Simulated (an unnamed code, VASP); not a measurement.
## SnS2 (Berndtite-2T): VASP beside the unnamed code

One calculation is typed for both programs; each brings its own data sets. How far apart do they land? The cell is taken from a series of runs on this material, whose earlier steps may have relaxed, scaled, displaced or heated it; both programs get it as it stands.

Main program and level: unnamed code; plane waves, with VASP 6.6.1 beside it; PBE with D3(BJ).

## (1) Starting point

It takes space group P-3m1 (No. 164, trigonal). The conventional cell has a = 3.633 Å, b = 3.633 Å, c = 5.857 Å, α = 90.00°, β = 90.00°, γ = 120.00°. Nearest to S lie 3 Sn at 2.57 Å. Nearest to Sn lie 6 S at 2.57 Å. Farther neighbours and most contacts between anions are not listed.

## (2) VASP: zone-centre phonons, PBE with D3(BJ)

Second derivatives magnify differences that forces hide, and they need a tight electronic threshold.

Lines of VASP's logs that name or quote its potential files are left out.

INCAR

```
SYSTEM = SnS2
PREC = Accurate
ENCUT = 500
EDIFF = 1E-08
NELM = 120
ISMEAR = 0
SIGMA = 0.01
LREAL = .FALSE.
ALGO = Normal
GGA = PE
IVDW = 12
NBANDS = 19
LORBIT = 11
LWAVE = .FALSE.
LCHARG = .FALSE.
ISIF = 2
IBRION = 6
NFREE = 2
POTIM = 0.015
NSW = 1
LASPH = .TRUE.
GGA_COMPAT = .FALSE.
EFERMI = MIDGAP
KPAR = 2
```

POSCAR

```
SnS2
1.0
    3.6328472369      0.0000000000      0.0000000000
   -1.8164236185      3.1461379952      0.0000000000
    0.0000000000      0.0000000000      5.8565656587
S Sn
2 1
Direct
    0.3333333333      0.6666666667      0.2546204265
    0.6666666667      0.3333333333      0.7453795735
    0.0000000000      0.0000000000      0.0000000000
```

KPOINTS

```
Automatic mesh
0
Gamma
12 12 8
0 0 0
```

PAW data sets: S and Sn_d (PBE family, release 64).

Launch:

```bash
> mpirun -np 2 vasp_std
```

Numbers of over 12 decimals in the logs are rounded to 6 here.

Output:

```text
[banner, memory and clock lines left out]
running    2 mpi-ranks, on    1 nodes
 distrk:  each k-point on    1 cores,    2 groups
 distr:  one band on    1 cores,    1 groups

 POSCAR found type information on POSCAR S Sn
 POSCAR found :  2 types and       3 ions
 LDA part: xc-table for (Slater+PW92), standard interpolation
 POSCAR, INCAR and KPOINTS ok, starting setup
 FFT: planning ... GRIDC
 FFT: planning ... GRID_SOFT
 FFT: planning ... GRID
 WAVECAR not read
 entering main loop
       N       E                     dE             d eps       ncg     rms          rms(c)
DAV:   1     0.209303190319E+03    0.20930E+03   -0.12331E+04  5060   0.160E+03
DAV:   2     0.104053330644E+02   -0.19890E+03   -0.19208E+03  5368   0.398E+02
DAV:   3    -0.127391617900E+02   -0.23144E+02   -0.22594E+02  6077   0.120E+02
DAV:   4    -0.136086816664E+02   -0.86952E+00   -0.86751E+00  6123   0.240E+01
DAV:   5    -0.136324765128E+02   -0.23795E-01   -0.23792E-01  7149   0.408E+00    0.883E+00
DAV:   6    -0.131612471400E+02    0.47123E+00   -0.10083E+00  7627   0.111E+01    0.636E+00
DAV:   7    -0.131369545938E+02    0.24293E-01   -0.29391E-01  6088   0.349E+00    0.205E+00
DAV:   8    -0.131364183516E+02    0.53624E-03   -0.27690E-02  6604   0.164E+00    0.669E-01
DAV:   9    -0.131367740637E+02   -0.35571E-03   -0.28359E-03  5783   0.405E-01    0.164E-01
DAV:  10    -0.131367626680E+02    0.11396E-04   -0.38951E-04  6494   0.139E-01    0.763E-02
DAV:  11    -0.131368130971E+02   -0.50429E-04   -0.77625E-05  5449   0.561E-02    0.217E-02
DAV:  12    -0.131368134001E+02   -0.30307E-06   -0.34690E-06  6578   0.133E-02    0.160E-02
DAV:  13    -0.131368151272E+02   -0.17270E-05   -0.35832E-06  5419   0.143E-02    0.516E-03
DAV:  14    -0.131368151313E+02   -0.41755E-08   -0.99228E-08  6375   0.232E-03
   1 F= -.14132860E+02 E0= -.14132860E+02  d E =0.000000E+00
[... from here on, the cycles between the ionic steps are left out ...]
   2 F= -.14132401E+02 E0= -.14132401E+02  d E =0.000000E+00
   3 F= -.14132401E+02 E0= -.14132401E+02  d E =0.000000E+00
   4 F= -.14131579E+02 E0= -.14131579E+02  d E =0.000000E+00
   5 F= -.14131844E+02 E0= -.14131844E+02  d E =0.000000E+00
   6 F= -.14132139E+02 E0= -.14132139E+02  d E =0.000000E+00
   7 F= -.14132139E+02 E0= -.14132139E+02  d E =0.000000E+00
   8 F= -.14130859E+02 E0= -.14130859E+02  d E =0.000000E+00
 Finite differences progress:
  Degree of freedom:   4/  4
  Displacement:        1/  2
  Total:               7/  8
 bond charge predicted
       N       E                     dE             d eps       ncg     rms          rms(c)
DAV:   1    -0.131229686789E+02    0.11842E-01   -0.43376E+00  6520   0.119E+01    0.603E-01
DAV:   2    -0.131348639272E+02   -0.11895E-01   -0.14032E-01  7279   0.269E+00    0.248E-01
DAV:   3    -0.131349297975E+02   -0.65870E-04   -0.30952E-03  6061   0.468E-01    0.103E-01
DAV:   4    -0.131348471911E+02    0.82606E-04   -0.19715E-04  7254   0.104E-01    0.617E-02
DAV:   5    -0.131348080413E+02    0.39150E-04   -0.11743E-04  5824   0.805E-02    0.369E-02
DAV:   6    -0.131348099797E+02   -0.19385E-05   -0.23271E-05  6667   0.353E-02    0.296E-02
DAV:   7    -0.131348105404E+02   -0.56062E-06   -0.63426E-06  5386   0.147E-02    0.291E-03
DAV:   8    -0.131348106998E+02   -0.15940E-06   -0.53057E-07  5847   0.623E-03    0.577E-03
DAV:   9    -0.131348107121E+02   -0.12311E-07   -0.31665E-08  5839   0.131E-03    0.279E-03
DAV:  10    -0.131348107402E+02   -0.28092E-07   -0.56106E-08  5522   0.115E-03    0.119E-03
DAV:  11    -0.131348107413E+02   -0.11132E-08   -0.37919E-09  2792   0.480E-04
   9 F= -.14130859E+02 E0= -.14130859E+02  d E =0.000000E+00
 Finite differences progress:
  Degree of freedom:   4/  4
  Displacement:        2/  2
  Total:               8/  8
```

Hardware: 2 MPI ranks of AMD EPYC 7B13 (Zen 3), shared host.

Parts of OUTCAR (step 2):

```text
ion  position               nearest neighbor table
   1  0.333  0.667  0.255-   3 2.57   3 2.57   3 2.57
   2  0.667  0.333  0.745-   3 2.57   3 2.57   3 2.57
   3  0.000  0.000  0.000-   1 2.57   2 2.57   2 2.57   1 2.57   2 2.57   1 2.57

  LATTYP: Found a hexagonal cell.
 ALAT       =     3.6328472369
 C/A-ratio  =     1.6121144867

 Subroutine GETGRP returns: Found 12 space group operations
 (whereof 12 operations were pure point group operations)

The static configuration has the point symmetry D_3d.

 Found    131 irreducible k-points:

   k-points           NKPTS =    131   k-points in BZ     NKDIM =    131   number of bands    NBANDS=     19

   dimension x,y,z NGX =    28 NGY =   28 NGZ =   48
   dimension x,y,z NGXF=    56 NGYF=   56 NGZF=   96

   ENCUT  =  500.0 eV  36.75 Ry    6.06 a.u.   6.62  6.62 10.68*2*pi/ulx,y,z

   NELECT =      26.0000    total number of electrons

 k-points in reciprocal lattice and weights: Automatic mesh
   0.00000000  0.00000000  0.00000000       0.001
   0.08333333 -0.00000000  0.00000000       0.005
   0.16666667 -0.00000000  0.00000000       0.005
   0.25000000 -0.00000000  0.00000000       0.005
   0.33333333 -0.00000000  0.00000000       0.005
   0.41666667 -0.00000000  0.00000000       0.005
   0.50000000 -0.00000000  0.00000000       0.003
   0.08333333  0.08333333  0.00000000       0.005
   0.16666667  0.08333333  0.00000000       0.010
[...]
0.33333333  0.25000000  0.50000000       0.010
   0.33333333  0.33333333  0.50000000       0.002

 Edisp (eV)   -0.99605

 average (electrostatic) potential at core
       1 -85.5739       2 -85.6602       3-101.6416

 E-fermi :   5.5737

 k-point     1 :       0.0000    0.0000    0.0000
  band No.  band energies     occupation
    ...
      9       4.2749      2.00000
     10       4.2749      2.00000
     11       4.5576      2.00000
     12       4.5576      2.00000
     13       4.8474      2.00000
     14       6.8402      0.00000
     15       8.6063      0.00000
     16      10.3776      0.00000
     17      10.3776      0.00000
     18      13.7801      0.00000
    ...

 k-point     2 :       0.0833   -0.0000    0.0000
  band No.  band energies     occupation
    ...
      9       3.5555      2.00000
     10       3.9824      2.00000
     11       4.2530      2.00000
     12       4.7016      2.00000
     13       4.8690      2.00000
     14       7.2981      0.00000
     15       9.0100      0.00000
     16      10.1496      0.00000
     17      10.5184      0.00000
     18      13.7506      0.00000
    ...

 k-point     3 :       0.1667   -0.0000    0.0000
  band No.  band energies     occupation
    ...
      9       2.3905      2.00000
     10       3.4896      2.00000
     11       3.5192      2.00000
     12       4.7817      2.00000
     13       4.8207      2.00000
     14       7.7789      0.00000
     15       9.3989      0.00000
     16      10.3841      0.00000
     17      10.8205      0.00000
     18      12.7677      0.00000
    ...

 Edisp (eV)   -0.99605

  Total       0.57970     0.57970    -0.04970    -0.00000    -0.00000     0.00000
  in kB      13.87536    13.87536    -1.18962    -0.00000    -0.00000     0.00000
  external pressure =        8.85 kB  Pullay stress =        0.00 kB

  energy-cutoff  :      500.00
  volume of cell :       66.94
      direct lattice vectors                 reciprocal lattice vectors
     3.632847237  0.000000000  0.000000000     0.275266185  0.158925006  0.000000000
    -1.816423619  3.146137995  0.000000000     0.000000000  0.317850012  0.000000000
     0.000000000  0.000000000  5.856565659     0.000000000  0.000000000  0.170748534

 POSITION                                       TOTAL-FORCE (eV/Angst)
 -----------------------------------------------------------------------------------
     -0.00000      2.09743      1.49120         0.000000     -0.000000     -0.141123
      1.81642      1.04871      4.36536        -0.000000      0.000000     -0.125847
      0.00000      0.00000     -0.01500         0.000000      0.000000      0.266970
 -----------------------------------------------------------------------------------
    total drift:                                0.000000      0.000000     -0.000164

  FREE ENERGIE OF THE ION-ELECTRON SYSTEM (eV)
  ---------------------------------------------------
  free  energy   TOTEN  =       -14.1308586862 eV

  energy  without entropy=      -14.1308586862  energy(sigma->0) =      -14.13085869

 Eigenvectors and eigenvalues of the dynamical matrix
 ----------------------------------------------------

   1 f  =   10.222129 THz    64.227532 2PiTHz  340.973530 cm-1    42.275311 meV
             X         Y         Z           dx          dy          dz
     -0.000000  2.097425  1.491201     0.000000   -0.000000   -0.569781
      1.816424  1.048713  4.365364     0.000000   -0.000000   -0.569781
      0.000000  0.000000  0.000000    -0.000000    0.000000    0.592198

   2 f  =    9.372117 THz    58.886747 2PiTHz  312.620170 cm-1    38.759944 meV
             X         Y         Z           dx          dy          dz
     -0.000000  2.097425  1.491201     0.000000   -0.000000    0.707107
      1.816424  1.048713  4.365364    -0.000000    0.000000   -0.707107
      0.000000  0.000000  0.000000    -0.000000    0.000000   -0.000000

   3 f  =    6.162148 THz    38.717918 2PiTHz  205.547131 cm-1    25.484585 meV
             X         Y         Z           dx          dy          dz
     -0.000000  2.097425  1.491201    -0.596954    0.379007    0.000000
      1.816424  1.048713  4.365364     0.596954   -0.379007   -0.000000
      0.000000  0.000000  0.000000     0.000000   -0.000000   -0.000000

   4 f  =    6.162148 THz    38.717918 2PiTHz  205.547131 cm-1    25.484585 meV
             X         Y         Z           dx          dy          dz
     -0.000000  2.097425  1.491201     0.379007    0.596954   -0.000000
      1.816424  1.048713  4.365364    -0.379007   -0.596954    0.000000
      0.000000  0.000000  0.000000    -0.000000   -0.000000    0.000000

   5 f  =    6.118953 THz    38.446513 2PiTHz  204.106287 cm-1    25.305943 meV
             X         Y         Z           dx          dy          dz
     -0.000000  2.097425  1.491201    -0.480688    0.305190    0.000000
      1.816424  1.048713  4.365364    -0.480688    0.305190   -0.000000
      0.000000  0.000000  0.000000     0.500585   -0.317823    0.000000

   6 f  =    6.118953 THz    38.446513 2PiTHz  204.106287 cm-1    25.305943 meV
             X         Y         Z           dx          dy          dz
     -0.000000  2.097425  1.491201    -0.305190   -0.480688   -0.000000
      1.816424  1.048713  4.365364    -0.305190   -0.480688   -0.000000
      0.000000  0.000000  0.000000     0.317823    0.500585   -0.000000

   7 f/i=    0.000558 THz     0.003509 2PiTHz    0.018627 cm-1     0.002309 meV
             X         Y         Z           dx          dy          dz
     -0.000000  2.097425  1.491201     0.000000   -0.000000    0.418747
      1.816424  1.048713  4.365364     0.000000   -0.000000    0.418747
      0.000000  0.000000  0.000000     0.000000   -0.000000    0.805792

   8 f/i=    0.005421 THz     0.034060 2PiTHz    0.180821 cm-1     0.022419 meV
             X         Y         Z           dx          dy          dz
     -0.000000  2.097425  1.491201    -0.419185    0.009089    0.000000
      1.816424  1.048713  4.365364    -0.419185    0.009089    0.000000
      0.000000  0.000000  0.000000    -0.805046    0.017455    0.000000

   9 f/i=    0.005421 THz     0.034060 2PiTHz    0.180821 cm-1     0.022419 meV
             X         Y         Z           dx          dy          dz
     -0.000000  2.097425  1.491201     0.009089    0.419185    0.000000
      1.816424  1.048713  4.365364     0.009089    0.419185    0.000000
      0.000000  0.000000  0.000000     0.017455    0.805046    0.000000

 ELASTIC MODULI CONTR FROM IONIC RELAXATION (kBar)
 Direction    XX          YY          ZZ          XY          YZ          ZX
 --------------------------------------------------------------------------------
 XX        -182.1301   -170.0091   -413.9606      0.0000     46.3945     -0.0000
 YY        -170.0091   -182.1301   -413.9606      0.0000    -46.3945      0.0000
 ZZ        -413.9606   -413.9606   -973.2709      0.0000     -0.0000      0.0000
 XY           0.0000      0.0000      0.0000     -6.0605      0.0000     46.3945
 YZ          46.3945    -46.3945     -0.0000      0.0000   -355.1614      0.0000
 ZX          -0.0000      0.0000      0.0000     46.3945      0.0000   -355.1614
 --------------------------------------------------------------------------------

 total charge
# of ion       s       p       d       tot
------------------------------------------
    1        1.367   2.337   0.000   3.704
    2        1.367   2.337   0.000   3.704
    3        1.021   1.044  10.146  12.211
--------------------------------------------------
tot          3.756   5.718  10.146  19.619

[... 3 further parts left out ...]
```

CONTCAR:

```
SnS2
   1.00000000000000
     3.6328472369000000    0.0000000000000000    0.0000000000000000
    -1.8164236185000000    3.1461379952000001    0.0000000000000000
     0.0000000000000000    0.0000000000000000    5.8565656587000001
  S               Sn
     2     1
Direct
     0.3333333332999970    0.6666666667000030    0.2546204264999972
     0.6666666667000030    0.3333333332999970    0.7453795735000028
     0.0000000000000000    0.0000000000000000   -0.0025612280087251
```

Levels, forces or a CONTCAR printed for this step are those of its last displaced cell, not of the structure at rest.

[end of part 1 of 2]

[Lines on the potential files, build, host, timing and source positions are cut from VASP's logs without a mark.]

[Logs are printed without paths, hosts, clocks, repeated set-up lines and the standing remarks that a program may print on its own settings, such as how far it seeks lower states.]

[Hosts, paths, dates, database ids (printed as entryN), source tags and the programs' standing remarks are cut or masked in the printed files.]

[VASP runs that did not converge can be left out without a line of their own.]
